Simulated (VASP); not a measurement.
ScZn: single point with PBEsol

Crystal: ScZn.

```
Sc Zn
1.0
     3.35000   -0.08375    0.00000
    -0.08375    3.35000    0.00000
     0.00000    0.00000    3.35000
Sc Zn
1 1
Cartesian
  0.0000 0.0000 0.0000
  1.6331 1.6331 1.6750
```

```json
{
 "Program": "VASP 6.6.1",
 "Task": "single point",
 "Functional": "PBEsol",
 "Potentials or basis": "VASP PAW PBE potentials, release 64 (Sc_sv, Zn)",
 "Cutoff": "520 eV",
 "k mesh": "10 × 10 × 10",
 "Occupations": "fermi-dirac, width 0.1 eV",
 "Spin": "no spin polarisation"
}
```

```json
{"Pressure": "-2.9 GPa", "Band gap on the k mesh": "none (metal or under the smearing width)"}
```

Stress tensor (GPa, compression positive):
```
-2.99  3.21  0.00
 3.21 -2.99  0.00
 0.00  0.00 -2.85
```

Levels at points of the mesh, in eV from the Fermi level:
```csv
k point,band 10,band 11,band 12,band 13,band 14,band 15
"(0.00, 0.00, 0.00)",-6.83,0.10,0.11,2.91,2.91,2.96
"(0.50, 0.00, 0.00)",-4.41,-3.61,0.35,1.22,1.26,2.96
"(0.50, 0.50, 0.00)",-3.56,-0.86,-0.31,0.24,2.10,2.17
"(0.00, 0.00, 0.50)",-4.42,-3.62,0.39,1.08,1.38,2.93
"(0.50, 0.00, 0.50)",-3.55,-0.59,-0.59,0.23,2.12,2.14
"(0.50, 0.50, 0.50)",-1.75,-1.67,-1.57,0.72,3.70,3.71
```

Run time: 2 min on 1 thread of Intel(R) Xeon(R) Platinum 8488C (Sapphire Rapids) (shared host), peak memory 0.25 GiB.

Caveat: the PAW data sets were made with another functional, which shifts forces and pressure a little.
